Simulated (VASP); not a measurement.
# Rh (Fm-3m) in VASP: single point with PBE

Aim: the single point of Rh with PBE.

Everything below comes from runs of VASP 6.6.1. Logs are shortened: lines on timing, memory, paths and dates and some standing lists are left out, and cuts for length are marked.

**1. The cell of the first run**

The structure is cubic, space group Fm-3m (No. 225). Conventional cell: a = 3.803 Å, b = 3.803 Å, c = 3.803 Å, α = 90.00°, β = 90.00°, γ = 90.00°. Rh (site symmetry m-3m) has 12 Rh at 2.69 Å within 3.5 Å.

**2. Single point, PBE, non-collinear spin, zero start, spin-orbit coupling**

Input file INCAR:

```
PREC = Accurate
ENCUT = 520
EDIFF = 1E-6
ISMEAR = -1
SIGMA = 0.08
LREAL = False
LASPH = True
NELM = 150
ALGO = Normal
ISIF = 2
LWAVE = False
LCHARG = False
LNONCOLLINEAR = True
MAGMOM = 0 0 0 0 0 0 0 0 0 0 0 0 0 0 0 0 0 0 0 0 0 0 0 0
LORBIT = 11
LSORBIT = True
GGA_COMPAT = False
LORBMOM = True
LMAXMIX = 4
GGA = PE
NBANDS = 138
KPAR = 4
```

Input file KPOINTS:

```
Automatic mesh
0
Gamma
  8 8 8
```

Input file POSCAR:

```
Rh
1.0
    3.8031000000      3.8031000000      0.0000000000
   -3.8031000000      0.0000000000     -3.8031000000
    0.0000000000      3.8031000000      3.8031000000
Rh
8
Direct
    0.0000000000      0.5000000000      0.0000000000
    0.5000000000      0.5000000000      0.0000000000
    0.0000000000      0.0000000000      0.0000000000
    0.5000000000      0.0000000000      0.0000000000
    0.0000000000      0.5000000000      0.5000000000
    0.5000000000      0.5000000000      0.5000000000
    0.0000000000      0.0000000000      0.5000000000
    0.5000000000      0.0000000000      0.5000000000
```

Potentials or basis: VASP PAW PBE potentials, release 64 (Rh_pv).

Started as:

```bash
> cat potpaw_PBE.64/Rh_pv/POTCAR > POTCAR
> mpirun -np 4 vasp_ncl > vasp.out
```

OUTCAR:

```text
PREC = Accurate
   ENCUT = 520
   EDIFF = 1E-6
   ISMEAR = -1
   LREAL = False
   LASPH = True
   NELM = 150
   ISIF = 2
   LNONCOLLINEAR = True
   LORBIT = 11
   LSORBIT = True
   GGA = PE

 ion  position               nearest neighbor table
   1  0.000  0.500  0.000-   2 2.69   3 2.69   4 2.69   5 2.69   7 2.69   5 2.69   6 2.69   3 2.69
                             7 2.69   2 2.69   6 2.69   4 2.69
   2  0.500  0.500  0.000-   1 2.69   3 2.69   4 2.69   6 2.69   8 2.69   5 2.69   6 2.69   4 2.69
                             8 2.69   1 2.69   5 2.69   3 2.69
   3  0.000  0.000  0.000-   1 2.69   2 2.69   4 2.69   5 2.69   7 2.69   7 2.69   8 2.69   1 2.69
                             5 2.69   4 2.69   8 2.69   2 2.69
   4  0.500  0.000  0.000-   1 2.69   2 2.69   3 2.69   6 2.69   8 2.69   7 2.69   8 2.69   2 2.69
                             6 2.69   3 2.69   7 2.69   1 2.69
   5  0.000  0.500  0.500-   1 2.69   3 2.69   6 2.69   7 2.69   8 2.69   1 2.69   2 2.69   7 2.69
                             3 2.69   2 2.69   6 2.69   8 2.69
   6  0.500  0.500  0.500-   2 2.69   4 2.69   5 2.69   7 2.69   8 2.69   1 2.69   2 2.69   8 2.69
                             4 2.69   1 2.69   5 2.69   7 2.69
   7  0.000  0.000  0.500-   1 2.69   3 2.69   5 2.69   6 2.69   8 2.69   3 2.69   4 2.69   5 2.69
                             1 2.69   4 2.69   8 2.69   6 2.69
   8  0.500  0.000  0.500-   2 2.69   4 2.69   5 2.69   6 2.69   7 2.69   3 2.69   4 2.69   6 2.69
                             2 2.69   3 2.69   7 2.69   5 2.69
[... 6 lines left out ...]
 A1 = (   3.8031000000,   0.0000000000,   3.8031000000)
 A2 = (   3.8031000000,   3.8031000000,   0.0000000000)
 A3 = (   0.0000000000,   3.8031000000,   3.8031000000)

Analysis of symmetry for initial positions (statically):
=====================================================================
 Subroutine PRICEL returns following result:

  LATTYP: Found a face centered cubic cell.
 ALAT       =     3.8031000000
[... 12 lines left out ...]
 Subroutine GETGRP returns: Found 48 space group operations
 (whereof 48 operations were pure point group operations)
 out of a pool of 48 trial point group operations.

The static configuration has the point symmetry O_h .

Analysis of symmetry for dynamics (positions and initial velocities):
=====================================================================
 Subroutine PRICEL returns following result:

  LATTYP: Found a face centered cubic cell.
 ALAT       =     3.8031000000
[... 12 lines left out ...]
 Subroutine GETGRP returns: Found 48 space group operations
 (whereof 48 operations were pure point group operations)
 out of a pool of 48 trial point group operations.

The dynamic configuration has the point symmetry O_h .

Analysis of structural, dynamic, and magnetic symmetry:
=====================================================================
 Subroutine PRICEL returns following result:

  LATTYP: Found a face centered cubic cell.
 ALAT       =     3.8031000000
[... 12 lines left out ...]
 Subroutine GETGRP returns: Found 48 space group operations
 (whereof 48 operations were pure point group operations)
 out of a pool of 48 trial point group operations.

The overall configuration has the point symmetry O_h .

 Subroutine INISYM returns: Found 48 space group operations
 (whereof 48 operations are pure point group operations),
 and found     8 'primitive' translations

----------------------------------------------------------------------------------------

                                     Primitive cell

  volume of cell :      13.7516

  direct lattice vectors                    reciprocal lattice vectors
     1.901550000  0.000000000  1.901550000     0.262943388 -0.262943388  0.262943388
     1.901550000  1.901550000  0.000000000     0.262943388  0.262943388 -0.262943388
     0.000000000  1.901550000  1.901550000    -0.262943388  0.262943388  0.262943388

  length of vectors
     2.689197800  2.689197800  2.689197800     0.455431308  0.455431308  0.455431308

  position of ions in fractional coordinates (direct lattice)
     0.000000000  0.000000000  0.000000000

  ion indices of the primitive-cell ions
   primitive index   ion index
                 1           1

----------------------------------------------------------------------------------------

 KPOINTS: Automatic mesh

Automatic generation of k-mesh.
 Grid dimensions read from file:
 generate k-points for:    8    8    8

 Generating k-lattice:

  Cartesian coordinates                     Fractional coordinates (reciprocal lattice)
     0.016433962  0.016433962 -0.016433962     0.125000000  0.000000000  0.000000000
    -0.016433962  0.016433962 -0.016433962     0.000000000  0.125000000  0.000000000
    -0.016433962  0.016433962  0.016433962     0.000000000  0.000000000  0.125000000

[... 3375 lines left out ...]
    -3.803100000  0.000000000 -3.803100000    -0.131471694  0.131471694 -0.131471694
     0.000000000  3.803100000  3.803100000    -0.131471694  0.131471694  0.131471694

 POSITION                                       TOTAL-FORCE (eV/Angst)
 -----------------------------------------------------------------------------------
     -1.90155      0.00000     -1.90155        -0.000000      0.000000     -0.000000
      0.00000      1.90155     -1.90155         0.000000     -0.000000      0.000000
      0.00000      0.00000      0.00000        -0.000000      0.000000      0.000000
      1.90155      1.90155      0.00000        -0.000000     -0.000000     -0.000000
     -1.90155      1.90155      0.00000         0.000000     -0.000000      0.000000
      0.00000      3.80310      0.00000        -0.000000      0.000000      0.000000
      0.00000      1.90155      1.90155         0.000000     -0.000000     -0.000000
      1.90155      3.80310      1.90155        -0.000000     -0.000000     -0.000000
 -----------------------------------------------------------------------------------
    total drift:                               -0.000000      0.000000     -0.000000

  FREE ENERGIE OF THE ION-ELECTRON SYSTEM (eV)
  ---------------------------------------------------
  free  energy   TOTEN  =       -59.3789201876 eV

  energy  without entropy=      -59.1390463987  energy(sigma->0) =      -59.25898329

 orbital moment (x)

 # of ion     p       d       tot
 ----------------------------------------
  1         0.000  -0.000  -0.000
  2         0.000  -0.000  -0.000
  3         0.000   0.000   0.000
  4         0.000  -0.000  -0.000
  5        -0.000  -0.000  -0.000
  6         0.000  -0.000  -0.000
  7         0.000  -0.000  -0.000
  8        -0.000  -0.000  -0.000
 ----------------------------------------
            0.000  -0.000  -0.000

 orbital moment (y)

 # of ion     p       d       tot
 ----------------------------------------
  1        -0.000   0.000   0.000
  2         0.000   0.000   0.000
  3        -0.000   0.000   0.000
  4        -0.000   0.000   0.000
  5        -0.000   0.000   0.000
  6         0.000   0.000   0.000
  7        -0.000   0.000   0.000
  8         0.000   0.000   0.000
 ----------------------------------------
           -0.000   0.000   0.000

 orbital moment (z)

 # of ion     p       d       tot
 ----------------------------------------
  1         0.000   0.000   0.000
  2         0.000  -0.000  -0.000
  3         0.000   0.000   0.000
  4         0.000   0.000   0.000
  5         0.000   0.000   0.000
  6         0.000   0.000   0.000
  7         0.000   0.000   0.000
  8         0.000   0.000   0.000
 ----------------------------------------
            0.000  -0.000  -0.000

 Spin-Orbit-Coupling matrix elements

 Ion:    1  E_soc:     -0.3082739
 l=   1
     0.0000000    -0.0413005    -0.0413005
    -0.0413005     0.0000000    -0.0413005
    -0.0413005    -0.0413005     0.0000000
 l=   2
     0.0000000    -0.0018233     0.0000000    -0.0018233    -0.0082552
    -0.0018233     0.0000000    -0.0061914    -0.0018233    -0.0020638
     0.0000000    -0.0061914     0.0000000    -0.0061914     0.0000000
    -0.0018233    -0.0018233    -0.0061914     0.0000000    -0.0020638
    -0.0082552    -0.0020638     0.0000000    -0.0020638     0.0000000
 l=   3
     0.0000000     0.0000000     0.0000000     0.0000000     0.0000000     0.0000000     0.0000000
     0.0000000     0.0000000     0.0000000     0.0000000     0.0000000     0.0000000     0.0000000
     0.0000000     0.0000000     0.0000000     0.0000000     0.0000000     0.0000000     0.0000000
     0.0000000     0.0000000     0.0000000     0.0000000     0.0000000     0.0000000     0.0000000
[... 129 lines left out ...]
 l=   2
     0.0000000    -0.0018233     0.0000000    -0.0018233    -0.0082552
    -0.0018233     0.0000000    -0.0061914    -0.0018233    -0.0020638
     0.0000000    -0.0061914     0.0000000    -0.0061914     0.0000000
    -0.0018233    -0.0018233    -0.0061914     0.0000000    -0.0020638
    -0.0082552    -0.0020638     0.0000000    -0.0020638     0.0000000
 l=   3
     0.0000000     0.0000000     0.0000000     0.0000000     0.0000000     0.0000000     0.0000000
     0.0000000     0.0000000     0.0000000     0.0000000     0.0000000     0.0000000     0.0000000
     0.0000000     0.0000000     0.0000000     0.0000000     0.0000000     0.0000000     0.0000000
     0.0000000     0.0000000     0.0000000     0.0000000     0.0000000     0.0000000     0.0000000
     0.0000000     0.0000000     0.0000000     0.0000000     0.0000000     0.0000000     0.0000000
     0.0000000     0.0000000     0.0000000     0.0000000     0.0000000     0.0000000     0.0000000
     0.0000000     0.0000000     0.0000000     0.0000000     0.0000000     0.0000000     0.0000000

 total charge

# of ion       s       p       d       tot
------------------------------------------
    1        0.413   6.303   7.075  13.791
    2        0.413   6.303   7.075  13.791
    3        0.413   6.303   7.075  13.791
    4        0.413   6.303   7.075  13.791
    5        0.413   6.303   7.075  13.791
    6        0.413   6.303   7.075  13.791
    7        0.413   6.303   7.075  13.791
    8        0.413   6.303   7.075  13.791
--------------------------------------------------
tot          3.303  50.422  56.603 110.328

 magnetization (x)

# of ion       s       p       d       tot
------------------------------------------
    1       -0.000  -0.000  -0.000  -0.000
    2        0.000  -0.000  -0.000  -0.000
    3       -0.000  -0.000   0.000  -0.000
    4        0.000  -0.000  -0.000  -0.000
    5        0.000   0.000  -0.000  -0.000
    6       -0.000  -0.000  -0.000  -0.000
    7        0.000  -0.000  -0.000   0.000
    8       -0.000  -0.000  -0.000  -0.000
--------------------------------------------------
tot         -0.000  -0.000  -0.000  -0.000

 magnetization (y)

# of ion       s       p       d       tot
------------------------------------------
    1        0.000   0.000   0.000   0.000
    2        0.000   0.000   0.000   0.000
    3        0.000   0.000   0.000   0.000
    4       -0.000   0.000  -0.000  -0.000
    5        0.000   0.000  -0.000   0.000
    6        0.000   0.000  -0.000  -0.000
    7        0.000   0.000   0.000   0.000
    8        0.000  -0.000   0.000   0.000
--------------------------------------------------
tot          0.000   0.000   0.000   0.000

 magnetization (z)

# of ion       s       p       d       tot
------------------------------------------
    1        0.000  -0.000  -0.000   0.000
    2       -0.000  -0.000   0.000  -0.000
    3        0.000   0.000   0.000   0.000
    4        0.000  -0.000   0.000   0.000
    5        0.000  -0.000   0.000   0.000
    6       -0.000  -0.000  -0.000  -0.000
    7        0.000   0.000   0.000   0.000
    8        0.000  -0.000  -0.000   0.000
--------------------------------------------------
tot          0.000  -0.000  -0.000   0.000
```

Wall time 3.5 min (4 MPI ranks of Intel Xeon 6975P-C (Granite Rapids), shared host); peak memory 0.9 GiB.

Results:

| Quantity | Value |
| --- | --- |
| Free energy | -59.3789 eV |
| Pressure | 6.4 GPa |
| Net moment | 0.00 μB per cell |
| Valence electrons inside the program's atomic spheres | Rh 13.79 |

Moments on the atoms (μB; x, y, z):
```
Rh  0.00 0.00 0.00
Rh  0.00 0.00 0.00
Rh  0.00 0.00 0.00
Rh  0.00 0.00 0.00
Rh  0.00 0.00 0.00
Rh  0.00 0.00 0.00
Rh  0.00 0.00 0.00
Rh  0.00 0.00 0.00
```

Caveat: the cell stands under pressure.
